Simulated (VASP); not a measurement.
# Which magnetic order does MnNi3 take?

Aim: compare collinear orders of MnNi3. The start is a cell from a database of measured crystal structures.

Method: PBEsol, DFT+U (Mn d 2 eV, Ni d 5 eV), spin-polarised, from parallel moments; plane waves and PAW (Ni, Mn), in the first sound run; inputs show where later runs differ, in VASP 6.6.1.

Most raw output is cut from this account.

### 1. Starting point

Symmetry: Pm-3m, No. 221, cubic system. Conventional cell: a = 3.593 Å, b = 3.593 Å, c = 3.593 Å, α = 90.00°, β = 90.00°, γ = 90.00°. Ni has 8 Ni at 2.54 Å and 4 Mn at 2.54 Å nearest. Mn has 12 Ni at 2.54 Å nearest. Farther neighbours are not listed.

### 2. Magnetic order, start order fm, signs ++++

Each run starts from other signs of the moments at the same geometry and cutoff; gentle mixing helps it keep them. Any wave vector in a name is a fraction of the reciprocal vectors of the first cell as typed.

File INCAR:

```
SYSTEM = MnNi3
PREC = Accurate
ENCUT = 350
EDIFF = 1E-06
NELM = 150
ISMEAR = 0
SIGMA = 0.05
LREAL = .FALSE.
ALGO = Normal
GGA = PS
NBANDS = 32
ISPIN = 2
MAGMOM = 1 1 1 4
LDAU = .TRUE.
LDAUTYPE = 2
LDAUL = 2 2
LDAUU = 5 2
LDAUJ = 0 0
LDAUPRINT = 1
LASPH = .TRUE.
LMAXMIX = 4
LORBIT = 11
LWAVE = .FALSE.
LCHARG = .TRUE.
KPAR = 2
AMIX = 0.2
BMIX = 1E-04
AMIX_MAG = 0.8
BMIX_MAG = 1E-04
```

File POSCAR:

```
MnNi3
1.0
    3.5930000000      0.0000000000      0.0000000000
    0.0000000000      3.5930000000      0.0000000000
    0.0000000000      0.0000000000      3.5930000000
Ni Mn
3 1
Direct
    0.5000000000      0.5000000000      0.0000000000
    0.5000000000      0.0000000000      0.5000000000
    0.0000000000      0.5000000000      0.5000000000
    0.0000000000      0.0000000000      0.0000000000
```

File KPOINTS:

```
Automatic mesh
0
Gamma
6 6 6
0 0 0
```

PAW data sets: Ni and Mn (PBE family, release 64).

Started as:

```
> mpirun -np 2 vasp_std
```

The job ended after 30 s (2 MPI ranks of AMD EPYC 7R43, shared host; peak memory 0.25 GiB).

The magnetic state follows from one typed start and may not be the lowest. The k-mesh is coarse for a metal. A U on the itinerant d states of such a compound is hard to justify; it moves the bands at the Fermi level and favours large moments. The PAW data sets were made with PBE, which is usual practice but a small mismatch for other functionals. The data set Mn keeps the semicore shell frozen, which is cheaper and a little less accurate.

This step gave:

| Property | Result |
| --- | --- |
| electronic cycles | 19 |
| electrons | 37 |
| free energy (TOTEN) | -18.03 eV |
| energy at zero smearing | -18.03 eV |
| Fermi energy | 7.383 eV |
| moment of the cell, from the last line of the log | 5.824 μB |
| metallic | yes |

Spin moment in the PAW sphere by atom:

| atom | spin moment in the PAW sphere (μB) |
| --- | --- |
| Ni1 | 0.69 |
| Ni2 | 0.69 |
| Ni3 | 0.69 |
| Mn4 | 3.82 |

Spin density in the ac plane at fractional y = 0.000, with atoms of Ni and Mn within 0.2 Å of it.

Ten even steps from '0' (0.0 e/Å³) to '9' (5.0 e/Å³), each cell a mean:
```
86200000000136
43100000000013
11000000000001
00000000000000
00000000000000
00000011100000
00000022100000
00000012100000
00000000000000
00000000000000
00000000000000
32100000000012
75200000000136
97300000000148
```
Columns run along a (3.6 Å), rows up along c (3.6 Å). Atoms in or near the plane, at fractional coordinates: Ni at (0.50, 0.50), Mn at (0.00, 0.00).

Valence density in the ac plane at fractional y = 0.000, with atoms of Ni and Mn within 0.2 Å of it. It is the smooth field of the valence electrons, not physical close to the nuclei.

Ten even steps from '_' (0 e/Å³) to '@' (13 e/Å³), each cell a mean:
```
--::..__________________..::
....______________________..
____________________________
____________________________
__________..::--::__________
__________::++##++::________
________..--##@@##--________
__________::**##++::________
__________..::--::..________
______________..____________
____________________________
....______________________..
--::..__________________..::
==--..__________________..--
```
Columns run along a (3.6 Å), rows up along c (3.6 Å). Atoms in or near the plane, at fractional coordinates: Ni at (0.50, 0.50), Mn at (0.00, 0.00).

The largest moment at the end is 3.82 μB, and the moments of the cell sum to 5.82 μB.

### 3. Magnetic order, start order ferri 1, signs ++--

This step: PBEsol, DFT+U (Mn d 2 eV, Ni d 5 eV), spin-polarised, from moments of both signs; plane waves and PAW (Ni, Mn) (VASP 6.6.1).

INCAR: that of step 2 with these lines changed.

```diff
@@ -12,3 +12,3 @@
 ISPIN = 2
-MAGMOM = 1 1 1 4
+MAGMOM = 1 1 -1 -4
 LDAU = .TRUE.
```

POSCAR is that of step 2.

KPOINTS is that of step 2.

Started as:

```
> mpirun -np 2 vasp_std
```

The job ended after 80 s (2 MPI ranks; peak memory 0.3 GiB).

This step gave:

| Quantity | Value |
| --- | --- |
| electronic cycles | 32 |
| free energy (TOTEN) | -17.54 eV |
| energy at zero smearing | -17.54 eV |
| Fermi energy | 7.442 eV |
| moment of the cell, from the last line of the log | -3.955 μB |

Spin moment in the PAW sphere by atom:

| atom | spin moment in the PAW sphere (μB) |
| --- | --- |
| Ni1 | 0.28 |
| Ni2 | 0.28 |
| Ni3 | -0.54 |
| Mn4 | -3.90 |

Spin density in the ac plane at fractional y = 0.000, with atoms of Ni and Mn within 0.2 Å of it.

Ten even steps from '0' (-5.0 e/Å³) to '9' (0.3 e/Å³), each cell a mean:
```
13689999999863
56889999999876
88899999999988
99999999999999
99999999999999
99999999999999
99999999999999
99999999999999
99999999999999
99999999999999
88999999999988
66899999999886
24689999999863
02689999999851
```
Columns run along a (3.6 Å), rows up along c (3.6 Å). Atoms in or near the plane, at fractional coordinates: Ni at (0.50, 0.50), Mn at (0.00, 0.00).

Valence density in the ac plane at fractional y = 0.000, with atoms of Ni and Mn within 0.2 Å of it. It is the smooth field of the valence electrons, not physical close to the nuclei.

Ten even steps from '0' (0 e/Å³) to '9' (13 e/Å³), each cell a mean:
```
32100000000012
11000000000001
00000000000000
00000000000000
00000123200000
00000257520000
00001379730000
00000267520000
00000123210000
00000001000000
00000000000000
11000000000001
32100000000012
43100000000013
```
Columns run along a (3.6 Å), rows up along c (3.6 Å). Atoms in or near the plane, at fractional coordinates: Ni at (0.50, 0.50), Mn at (0.00, 0.00).

The largest moment at the end is 3.90 μB, and the moments of the cell sum to -3.96 μB.

### 4. Magnetic order, start order ferri 2, signs +++-

INCAR: that of step 3 with these lines changed.

```diff
@@ -12,3 +12,3 @@
 ISPIN = 2
-MAGMOM = 1 1 -1 -4
+MAGMOM = 1 1 1 -4
 LDAU = .TRUE.
@@ -23,3 +23,3 @@
 LWAVE = .FALSE.
-LCHARG = .TRUE.
+LCHARG = .FALSE.
 KPAR = 2
```

POSCAR is that of step 3.

KPOINTS is that of step 3.

Started as:

```
> mpirun -np 2 vasp_std
```

The job ended after 29 s (2 MPI ranks; peak memory 0.26 GiB; 56 s of CPU time).

Spin moment in the PAW sphere by atom:

| atom | spin moment in the PAW sphere (μB) |
| --- | --- |
| Ni1 | 0.28 |
| Ni2 | 0.28 |
| Ni3 | 0.28 |
| Mn4 | -3.98 |

The largest moment at the end is 3.98 μB, and the moments of the cell sum to -3.30 μB.

### 5. Magnetic order, start order ferri 3, signs ++-+

INCAR: that of step 4 with these lines changed.

```diff
@@ -12,3 +12,3 @@
 ISPIN = 2
-MAGMOM = 1 1 1 -4
+MAGMOM = 1 1 -1 4
 LDAU = .TRUE.
```

POSCAR is that of step 4.

KPOINTS is that of step 4.

Started as:

```
> mpirun -np 2 vasp_std
```

Wall time 58 s (2 MPI ranks); peak memory 0.29 GiB.

The largest moment at the end is 3.82 μB, and the moments of the cell sum to 5.82 μB.

### 6. The series together

Times are for 2 MPI ranks of AMD EPYC 7R43, shared host. The runs compared:

| no. | start order | energy at zero smearing (eV) | moment of the cell, from the last line of the log (μB) | time | memory (GiB) |
| --- | --- | --- | --- | --- | --- |
| 1 | fm | -18.03 | 5.824 | 30 s | 0.25 |
| 2 | ferri 1 | -17.54 | -3.955 | 80 s | 0.3 |
| 3 | ferri 2 | -17.47 | -3.297 | 29 s | 0.26 |
| 4 | ferri 3 | -18.03 | 5.824 | 58 s | 0.29 |

### 7. No spin polarisation

This step: PBEsol, DFT+U (Mn d 2 eV, Ni d 5 eV), no spin polarisation; plane waves and PAW (Ni, Mn) (VASP 6.6.1).

A run without spin shows what magnetism as such gains.

INCAR: that of step 5 with these lines changed.

```diff
@@ -10,5 +10,3 @@
 GGA = PS
-NBANDS = 32
-ISPIN = 2
-MAGMOM = 1 1 -1 4
+NBANDS = 24
 LDAU = .TRUE.
```

POSCAR is that of step 5.

KPOINTS is that of step 5.

Started as:

```
> mpirun -np 2 vasp_std
```

Wall time 15 s (2 MPI ranks); peak memory 0.22 GiB.

This run has no spin polarisation, although Ni and Mn can carry a moment. Its electron count is odd, so without a moment it is a metal by construction. A U on the itinerant d states of such a compound is hard to justify; it moves the bands at the Fermi level.

Numbers from this step:

```
electronic cycles       : 25
free energy (TOTEN)     : -14.84 eV
energy at zero smearing : -14.84 eV
Fermi energy            : 7.187 eV
```

Energy at zero smearing: -14.83727 eV.

### 8. Summary

This step: collinear magnetic orders, PBEsol, DFT+U (Mn d 2 eV, Ni d 5 eV); plane waves and PAW (VASP 6.6.1).

Derived from the runs above.

Numbers from this step:

| Property | Result |
| --- | --- |
| mean moment in the lowest run | 1.472 μB |

Orders, by row:

| order | signs | energy above the lowest (meV/magnetic atom) | total moment (μB) | mean moment on carriers (μB) | gap on the mesh (eV) | signs at the end, of the atoms given a moment |
| --- | --- | --- | --- | --- | --- | --- |
| fm | ++++ | 0 | 5.824 | 1.472 | 0 | ++++ |
| ferri 1 | ++-- | 122.3 | -3.955 | 1.248 | 0 | ++-- |
| ferri 2 | +++- | 139.5 | -3.298 | 1.202 | 0 | +++- |
| ferri 3 | ++-+ | 0 | 5.824 | 1.472 | 0 | ++++ |
| nm |  | 797.1 | 0 | 0 | 0 | - |

### 9. Magnetic order, bad settings

This step: PBEsol, DFT+U (Mn d 2 eV, Ni d 5 eV), spin-polarised, from parallel moments; plane waves and PAW (Ni, Mn) (VASP 6.6.1).

As a lesson, the run is repeated with a fault in its input.

File INCAR:

```
SYSTEM = MnNi3
PREC = Accurate
ENCUT = 350
EDIFF = 1E-14
NELM = 78
ISMEAR = 0
SIGMA = 0.05
LREAL = .FALSE.
ALGO = Fast
GGA = PS
NBANDS = 31
ISPIN = 2
MAGMOM = 1 1 1 4
LDAU = .TRUE.
LDAUTYPE = 2
LDAUL = 2 2
LDAUU = 5 2
LDAUJ = 0 0
LDAUPRINT = 1
LASPH = .TRUE.
LMAXMIX = 4
LORBIT = 11
LWAVE = .FALSE.
LCHARG = .FALSE.
KPAR = 2
```

POSCAR is that of step 7.

KPOINTS is that of step 7.

Started as:

```
> mpirun -np 2 vasp_std
```

The job ended after 2 min (2 MPI ranks; peak memory 0.27 GiB).

EDIFF was not reached within NELM cycles, so the run counts as unconverged.

At the end rms(c) stands at 1e-02, with no steady fall over the second half of the cycles shown.

The fault in the input: threshold below the noise (EDIFF = 1e-14). An EDIFF of 1E-06 to 1E-08 can be reached; this one can't.

### 10. Results

```
mean moment in the lowest run : 1.47 μB
```

**Reading.** The lowest run started as fm and holds 1.47 μB on average over the atoms that were given a moment; the next state, from ferri 1, lies 122.3 meV a magnetic atom higher. The starts fm and ferri 3 ended within 0.5 meV of each other, with moments of like size, so they probably reached one state. It ends with the signs ++++ and a net moment of 5.82 μB a cell: all moments parallel. The starts ferri 3 ended with other signs than typed, or lost moments. The cell was not relaxed for each state; their pressures run from -15.1 to -13.0 GPa, which can move the order. On this k mesh the moments and energy differences of a metal are not converged, and no denser mesh was tried, so the order found is tentative. Only these collinear orders were tried, and their comparison leaves spin-orbit coupling out. U on a cell of metallic elements alone is a test of sensitivity more than a model of the material.

[Lines on the potential files, build, host, timing and source positions are cut from VASP's logs without a mark.]

[Logs are printed without paths, hosts, clocks, repeated set-up lines and the standing remarks that a program may print on its own settings, such as how far it seeks lower states.]

[Hosts, paths, dates, database ids (printed as entryN), source tags and the programs' standing remarks are cut or masked in the printed files.]

[Runs that stopped without an error message from VASP are left out.]

[In band tables of VASP the shares of atoms and orbitals are scaled to a sum of 1 inside the atoms' spheres.]
